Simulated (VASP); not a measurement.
# MgSi11N15 (a cell with a defect) in VASP: settings compared

MgSi11N15 (a cell with a defect) is run at these levels: PBE, r2SCAN; tasks: single point.

Everything below comes from runs of VASP 6.6.1. Logs are shortened: lines on timing, memory, paths and dates and some standing lists are left out, and cuts for length are marked.

### Step 1. The cell of the first run

The cell holds a defect, 27 atoms: a = 7.663 Å, b = 7.663 Å, c = 5.852 Å, α = 90.00°, β = 90.00°, γ = 120.00°.

### Step 2. Single point, PBE

File INCAR:

```
PREC = Accurate
ENCUT = 520
EDIFF = 1E-6
ISMEAR = 0
SIGMA = 0.01
LREAL = False
LASPH = True
NELM = 120
ALGO = Normal
ISIF = 2
LWAVE = False
LCHARG = True
GGA = PE
LELF = True
LVHAR = True
NELECT = 120.0
NBANDS = 80
GGA_COMPAT = False
```

File KPOINTS:

```
Automatic mesh
0
Gamma
  1 1 1
  0.25 0.25 0.25
```

File POSCAR:

```
MgSi11N15
1.0
    7.6633883346      0.0000000000      0.0000000000
   -3.8316941673      6.6366889768      0.0000000000
    0.0000000000      0.0000000000      5.8522779955
Si N Mg
11 15 1
Direct
    0.2209351189      0.8094487574      0.3639273494
    0.3962736149      0.2298907002      0.1281464336
    0.8071530228      0.5816266762      0.1282174407
    0.1764680817      0.3951547632      0.3722848734
    0.5839546303      0.7664010893      0.3659804641
    0.7654816845      0.1821722504      0.1276393605
    0.2208634166      0.8092139017      0.8894560543
    0.9358929935      0.7445223068      0.6274974583
    0.1774489189      0.3952648762      0.8803591375
    0.5841653701      0.7669388775      0.8865406919
    0.8093546815      0.0871306291      0.6267136407
    0.3280312631      0.6593560593      0.3805597232
    0.6554278002      0.3267332496      0.1315669768
    0.9574977901      0.6579511525      0.3663658113
    0.2983307776      0.9643435544      0.1269032702
    0.6706385625      0.7058823998      0.1263999124
    0.3406310973      0.3128289605      0.3657798402
    0.0253312700      0.3281028775      0.1258013013
    0.6848342467      0.0292545346      0.3712080645
    0.3282194636      0.6593371556      0.8671658805
    0.9569097024      0.6580470790      0.8892472282
    0.2126948173      0.9167719365      0.6271746660
    0.7231604837      0.7798115764      0.6266876287
    0.3443012274      0.3157492438      0.8898341516
    0.0288947682      0.3083409070      0.6268378905
    0.6840752902      0.0303919999      0.8821123176
    0.4178263286      0.2162798669      0.6273801712
```

Potentials or basis: VASP PAW PBE potentials, release 64 (Si, N, Mg).

On the command line:

```
$ cat potpaw_PBE.64/Si/POTCAR potpaw_PBE.64/N/POTCAR potpaw_PBE.64/Mg/POTCAR > POTCAR
$ mpirun -np 1 vasp_std > vasp.out
```

OUTCAR:

```text
PREC = Accurate
   ENCUT = 520
   EDIFF = 1E-6
   ISMEAR = 0
   LREAL = False
   LASPH = True
   NELM = 120
   ISIF = 2
   GGA = PE
   NELECT = 120.0

 ion  position               nearest neighbor table
   1  0.221  0.809  0.364-  12 1.72  15 1.73  14 1.75  22 1.76   8 2.51   7 2.78   5 2.96   4 3.02
                             7 3.08   3 3.08  27 3.11   2 3.12
   2  0.396  0.230  0.128-  17 1.67  24 1.67  13 1.74  15 1.78  27 2.93   4 2.94  27 2.94   9 2.94
                             3 2.95   6 3.03   1 3.12   7 3.13
   3  0.807  0.582  0.128-  13 1.70  14 1.71  21 1.72  16 1.73   6 2.91   2 2.95   5 3.05  10 3.06
                             1 3.08   7 3.08   8 3.14   8 3.14
   4  0.176  0.395  0.372-  17 1.67  18 1.76  12 1.76  25 1.79   9 2.88   2 2.94   9 2.97   5 2.99
                            11 3.01   1 3.02   6 3.08  27 3.17
   5  0.584  0.766  0.366-  12 1.71  16 1.71  19 1.76  23 1.83  11 2.67  10 2.81   1 2.96   4 2.99
                            10 3.05   3 3.05   6 3.10
   6  0.765  0.182  0.128-  13 1.70  18 1.73  19 1.75  26 1.76   3 2.91   2 3.03  11 3.07  11 3.08
                             4 3.08   9 3.09   5 3.10  10 3.10
   7  0.221  0.809  0.889-  20 1.72  15 1.73  21 1.76  22 1.76   8 2.51   1 2.78  10 2.96   9 3.02
                             1 3.08   3 3.08  27 3.11   2 3.13
   8  0.936  0.745  0.627-  14 1.71  21 1.71  23 1.78  22 1.86   7 2.51   1 2.51   3 3.14   3 3.14

   9  0.177  0.395  0.880-  24 1.67  18 1.76  20 1.76  25 1.78   4 2.88   2 2.94   4 2.97  10 2.99
                            11 3.01   7 3.02   6 3.09  27 3.16
  10  0.584  0.767  0.887-  20 1.71  16 1.71  26 1.77  23 1.83  11 2.66   5 2.81   7 2.96   9 2.99
                             5 3.05   3 3.06   6 3.10
  11  0.809  0.087  0.627-  25 1.69  19 1.71  26 1.71  23 2.10  10 2.66   5 2.67   4 3.01   9 3.01
                             6 3.07   6 3.08
  12  0.328  0.659  0.381-   5 1.71   1 1.72   4 1.76
  13  0.655  0.327  0.132-   6 1.70   3 1.70   2 1.74
  14  0.957  0.658  0.366-   8 1.71   3 1.71   1 1.75
  15  0.298  0.964  0.127-   1 1.73   7 1.73   2 1.78
  16  0.671  0.706  0.126-   5 1.71  10 1.71   3 1.73
  17  0.341  0.313  0.366-   4 1.67   2 1.67  27 1.92
  18  0.025  0.328  0.126-   6 1.73   9 1.76   4 1.76
  19  0.685  0.029  0.371-  11 1.71   6 1.75   5 1.76
  20  0.328  0.659  0.867-  10 1.71   7 1.72   9 1.76
  21  0.957  0.658  0.889-   8 1.71   3 1.72   7 1.76
  22  0.213  0.917  0.627-   7 1.76   1 1.76   8 1.86  27 2.03
  23  0.723  0.780  0.627-   8 1.78  10 1.83   5 1.83  11 2.10
  24  0.344  0.316  0.890-   9 1.67   2 1.67  27 1.92
  25  0.029  0.308  0.627-  11 1.69   9 1.78   4 1.79
  26  0.684  0.030  0.882-  11 1.71   6 1.76  10 1.77
  27  0.418  0.216  0.627-  17 1.92  24 1.92  22 2.03   2 2.93   2 2.94   7 3.11   1 3.11   9 3.16
                             4 3.17

  LATTYP: Found a hexagonal cell.
 ALAT       =     7.6633883346
 C/A-ratio  =     0.7636671587

[... 175 lines left out ...]
   NUPDOWN=      -1.0000    fix difference up-down
   EMIN   =  10.00;   EMAX   =-10.00  energy-range for DOS
   EFERMI =   0.00;   METHOD = LEGACY
   ISMEAR =     0;   SIGMA  =   0.01  broadening in eV -4-tet -1-fermi 0-gaus
   EFERMI_NEDOS =   21; number of points for ismear=-14 and -15
   IALGO  =     38    algorithm
   IMIX   =      4    mixing-type and parameters
     AMIX     =   0.40;   BMIX     =  1.00
     AMIX_MAG =   1.60;   BMIX_MAG =  1.00
  volume/ion in A,a.u.               =      11.02        74.39
  Fermi-wavevector in a.u.,A,eV,Ry     =   1.209399  2.285432 19.900496  1.462645
  Thomas-Fermi vector in A             =   2.344977
   LORBIT       =      0    0 simple, 1 ext, 2 COOP (PROOUT), +10 PAW based schemes
   GGA     = PE    functional components
   LHFCALC =     F    Hartree Fock is set to
   AEXX    =    0.0000 exact exchange contribution
   IVDW    =     0    specifies the selected vdW correction
   LEPSILON=     F    determine dielectric tensor
   LRPA    =     F    only Hartree local field effects (RPA)
 non-spin polarized calculation
 Gauss-broadening in eV      SIGMA  =   0.01
  energy-cutoff  :      520.00
  volume of cell :      297.64
 maximum number of plane-waves:      8005
 NGX is ok and might be reduce to    60
   NGX = 29   NGY = 29   NGZ = 21

 number of electron     120.0000001 magnetization

 Free energy of the ion-electron system (eV)
  ---------------------------------------------------
  ext. energy  EPLUGINS =         0.00000000
  ---------------------------------------------------
  free energy    TOTEN  =      -218.94187481 eV

  energy without entropy =     -218.94187481  energy(sigma->0) =     -218.94187481

 E-fermi :   5.9655     XC(G=0): -10.4070

 val. band max:        5.8715553691   @ k =  -0.2500   0.5000   0.2500
 cond. band min:       9.4898116034   @ k =  -0.2500   0.5000   0.2500
 fundamental gap:      3.6182562343
 Fermi energy:         5.9654929705

 k-point     1 :       0.2500    0.2500    0.2500
  band No.  band energies     occupation
      1     -11.9597      2.00000
      2     -11.4161      2.00000
      3     -10.7485      2.00000
      4     -10.4411      2.00000
      5     -10.1570      2.00000
      6      -9.7934      2.00000
[... 439 lines left out ...]
     71      12.2503      0.00000
     72      12.5785      0.00000
 [bands above 72 left out]

------------------------ aborting loop because EDIFF is reached ----------------------------------------

  FORCE on cell =-STRESS in cart. coord.  units (eV):
  Direction    XX          YY          ZZ          XY          YZ          ZX
  --------------------------------------------------------------------------------------
  -------------------------------------------------------------------------------------
  Total        0.0723779      0.4828431      5.4426712     -4.5623831      0.0423259      0.1218997
  in kB        0.3896004      2.5990781     29.2971540    -24.5586839      0.2278343      0.6561693
  external PRESSURE =      10.7619442 kB  Pullay stress =       0.0000000 kB

 VOLUME and BASIS-vectors are now :
 -----------------------------------------------------------------------------
  energy-cutoff  :      520.00
  volume of cell :      297.64
      direct lattice vectors                 reciprocal lattice vectors
     7.663388335  0.000000000  0.000000000     0.130490581  0.075338772  0.000000000
    -3.831694167  6.636688977  0.000000000     0.000000000  0.150677545  0.000000000
     0.000000000  0.000000000  5.852277995     0.000000000  0.000000000  0.170873633

 POSITION                                       TOTAL-FORCE (eV/Angst)
 -----------------------------------------------------------------------------------
     -1.40845      5.37206      2.12980        -0.078017     -0.042940      0.049541
      2.15593      1.52571      0.74995        -0.063708      0.095989     -0.049619
      3.95691      3.86008      0.75036        -0.030725     -0.041290     -0.050669
     -0.16177      2.62252      2.17871        -0.025142      0.026913     -0.000368
      1.53846      5.08637      2.14182         0.054470     -0.046564      0.012057
      5.16816      1.20902      0.74698         0.073447      0.067897     -0.088458
[... 19 lines left out ...]
      5.12588      0.20170      5.16237        -0.002050      0.043073      0.065728
      2.37325      1.43538      3.67160        -0.028165     -0.001788      0.012929
 -----------------------------------------------------------------------------------
    total drift:                                0.000306     -0.000499      0.000456

  FREE ENERGIE OF THE ION-ELECTRON SYSTEM (eV)
  ---------------------------------------------------
  free  energy   TOTEN  =      -218.9418748071 eV

  energy  without entropy=     -218.9418748071  energy(sigma->0) =     -218.94187481
```

OSZICAR:

```text
N       E                     dE             d eps       ncg     rms          rms(c)
DAV:   1     0.584607698949E+03    0.58461E+03   -0.58881E+04   960   0.138E+03
DAV:   2    -0.197126410925E+03   -0.78173E+03   -0.75471E+03  1200   0.294E+02
DAV:   3    -0.251460288730E+03   -0.54334E+02   -0.54002E+02  1160   0.822E+01
DAV:   4    -0.252517732626E+03   -0.10574E+01   -0.10546E+01  1280   0.120E+01
DAV:   5    -0.252537859655E+03   -0.20127E-01   -0.20108E-01  1184   0.161E+00    0.404E+01
DAV:   6    -0.219495264065E+03    0.33043E+02   -0.12123E+02  1104   0.339E+01    0.180E+01
DAV:   7    -0.219172836923E+03    0.32243E+00   -0.78383E+00  1216   0.938E+00    0.882E+00
DAV:   8    -0.218965466311E+03    0.20737E+00   -0.75579E-01  1120   0.321E+00    0.357E+00
DAV:   9    -0.218933492060E+03    0.31974E-01   -0.16040E-01  1200   0.173E+00    0.565E-01
DAV:  10    -0.218938466179E+03   -0.49741E-02   -0.35348E-02  1144   0.690E-01    0.418E-01
DAV:  11    -0.218940376573E+03   -0.19104E-02   -0.49037E-03  1080   0.302E-01    0.223E-01
DAV:  12    -0.218941652758E+03   -0.12762E-02   -0.16527E-03  1104   0.159E-01    0.536E-02
DAV:  13    -0.218941833358E+03   -0.18060E-03   -0.27294E-04  1152   0.647E-02    0.282E-02
DAV:  14    -0.218941859148E+03   -0.25790E-04   -0.41226E-05  1072   0.259E-02    0.135E-02
DAV:  15    -0.218941870939E+03   -0.11791E-04   -0.16539E-05  1152   0.151E-02    0.574E-03
DAV:  16    -0.218941874172E+03   -0.32332E-05   -0.31222E-06   912   0.704E-03    0.278E-03
DAV:  17    -0.218941874807E+03   -0.63492E-06   -0.95819E-07   816   0.411E-03
   1 F= -.21894187E+03 E0= -.21894187E+03  d E =-.446940E-41
```

Run time: 5.3 min. Hardware: 1 thread of Intel Xeon 6975P-C (Granite Rapids), shared host; peak memory 0.46 GiB.

What came out:

```yaml
Free_energy: -218.9419 eV
Largest_force: 0.162 eV/Å
```

Forces in eV/Å, atoms in the order of the input:
```
Si  -0.078 -0.043  0.050
Si  -0.064  0.096 -0.050
Si  -0.031 -0.041 -0.051
Si  -0.025  0.027  0.000
Si   0.054 -0.047  0.012
Si   0.073  0.068 -0.088
Si  -0.037 -0.071  0.032
Si   0.038 -0.051  0.017
Si   0.006  0.033 -0.007
Si   0.023 -0.075  0.032
Si   0.052  0.110  0.038
N   -0.038 -0.047  0.068
N    0.080  0.075 -0.055
N   -0.006  0.066  0.040
N    0.020 -0.089 -0.031
N    0.016  0.003  0.015
N    0.064  0.001 -0.082
N   -0.100 -0.092  0.058
N   -0.036  0.100 -0.057
N   -0.047  0.011  0.082
N    0.056  0.068 -0.113
N    0.072  0.054 -0.025
N   -0.078  0.007  0.011
N    0.017 -0.044  0.050
N   -0.004 -0.160 -0.026
N   -0.002  0.043  0.066
Mg  -0.028 -0.002  0.013
```

Levels at points of the mesh, in eV from the Fermi level:
| k point | band 58 | band 59 | band 60 | band 61 | band 62 | band 63 |
| --- | --- | --- | --- | --- | --- | --- |
| (0.25, 0.25, 0.25) | -0.70 | -0.27 | -0.11 | 3.55 | 3.79 | 4.53 |

Caveat: the k points lie up to 1.07 Å⁻¹ apart; the cell carries a net charge on a neutralising background, which shifts energy and pressure; the cell is charged against a uniform background, so pressure and absolute levels hang on convention.

### Step 3. Single point, PBE, collinear spin

File INCAR:

```
PREC = Accurate
ENCUT = 520
EDIFF = 1E-6
ISMEAR = -1
SIGMA = 0.01
LREAL = F
LASPH = T
NELM = 200
ALGO = Normal
ISIF = 2
LWAVE = F
LCHARG = T
ISPIN = 2
MAGMOM = 0 0 0 0 0 0 0 0 0 0 0 0.01 0 0.04 0.05 0.04 0.11 0.06 0.03 0.02 0.04 0.15 0.02 0.13 0.01 0.03 0
LORBIT = 11
NUPDOWN = 1.0
GGA = PE
LELF = T
LVHAR = T
NBANDS = 84
GGA_COMPAT = F
```

File KPOINTS:

```
Automatic mesh
0
Gamma
  1 1 1
```

File POSCAR:

```
MgSi11N15
1.0
    7.6633883346      0.0000000000      0.0000000000
   -3.8316941673      6.6366889768      0.0000000000
    0.0000000000      0.0000000000      5.8522779955
Si N Mg
11 15 1
Direct
    0.2302778402      0.8241597426      0.3748771056
    0.3903046529      0.2247345975      0.1251512174
    0.8204860035      0.5899341128      0.1254130771
    0.1748784043      0.4073734440      0.3681869838
    0.5936892247      0.7678951411      0.3728925440
    0.7651546245      0.1761386872      0.1252066319
    0.2299109784      0.8233795473      0.8739780276
    0.8332264825      0.5908757116      0.6245691046
    0.1758055286      0.4070575017      0.8791647045
    0.5935535236      0.7687571440      0.8734173364
    0.7754578628      0.1821235074      0.6232745768
    0.3355502208      0.6683741206      0.3679289404
    0.6561331203      0.3289503651      0.1286526307
    0.9673358331      0.6637778107      0.3707062198
    0.2950113071      0.9655222162      0.1244907003
    0.6777629360      0.7098151755      0.1229397995
    0.3257829615      0.3076239771      0.3582300506
    0.0228611546      0.3385829767      0.1228392533
    0.7021303035      0.0323224516      0.3769846539
    0.3350176907      0.6674204761      0.8765784531
    0.9664899727      0.6628480418      0.8797024135
    0.2974851275      0.9543576828      0.6247903098
    0.6712437932      0.6942873522      0.6239759268
    0.3277609933      0.3066359832      0.8893433704
    0.0350205341      0.3349793935      0.6241402295
    0.6993798132      0.0339198398      0.8716413107
    0.4495824005      0.2568671386      0.6225059633
```

Potentials or basis: VASP PAW PBE potentials, release 64 (Si, N, Mg).

On the command line:

```
$ cat potpaw_PBE.64/Si/POTCAR potpaw_PBE.64/N/POTCAR potpaw_PBE.64/Mg/POTCAR > POTCAR
$ mpirun -np 1 vasp_gam > vasp.out
```

It took 2.6 min on 1 thread of Intel Xeon 6975P-C (Granite Rapids), shared host; peak memory 0.53 GiB.

It converged, with:

| Quantity | Value |
| --- | --- |
| Free energy | -207.3916 eV |
| Pressure | 2.8 GPa |
| Largest force | 0.874 eV/Å |
| Net moment | 1.00 μB per cell |
| Site moments | Si -0.00, +0.00, -0.01 (each value once); N +0.01, +0.00, +0.04, +0.05, +0.11, +0.03, +0.02, +0.15, +0.13 (each value once); Mg -0.00 μB |
| Valence electrons inside the program's atomic spheres | Si 1.65, 1.68, 1.63, 1.61, 1.62, 1.58 (each value once); N 3.96, 3.91, 3.94, 3.92, 3.89, 3.93 (each value once); Mg 0.47 |

Forces on the atoms (eV/Å):
```
Si   0.352  0.268  0.510
Si  -0.285  0.826 -0.041
Si  -0.013  0.078 -0.061
Si   0.039  0.116  0.337
Si   0.041 -0.601  0.243
Si   0.153 -0.068 -0.144
Si   0.292  0.336 -0.458
Si  -0.154 -0.114  0.094
Si   0.101 -0.037 -0.409
Si   0.071 -0.543 -0.167
Si   0.103 -0.005  0.164
N   -0.059  0.010  0.092
N    0.182 -0.059 -0.060
N   -0.390 -0.141  0.621
N   -0.121 -0.486 -0.026
N   -0.237  0.319  0.055
N    0.372 -0.278  0.288
N    0.013 -0.068  0.115
N   -0.009  0.687  0.253
N    0.019  0.093 -0.003
N   -0.320 -0.110 -0.739
N   -0.051 -0.848 -0.022
N   -0.092  0.214 -0.055
N    0.145 -0.162 -0.279
N    0.108 -0.034 -0.039
N    0.074  0.551 -0.305
Mg  -0.334  0.056  0.036
```

Stress tensor (GPa, compression positive):
```
-0.50  0.41 -0.06
 0.41 -3.30  0.04
-0.06  0.04 12.22
```

Caveat: the k points lie up to 1.07 Å⁻¹ apart; the total moment is fixed, so each spin has its own Fermi level.

[end of part 1 of 2]
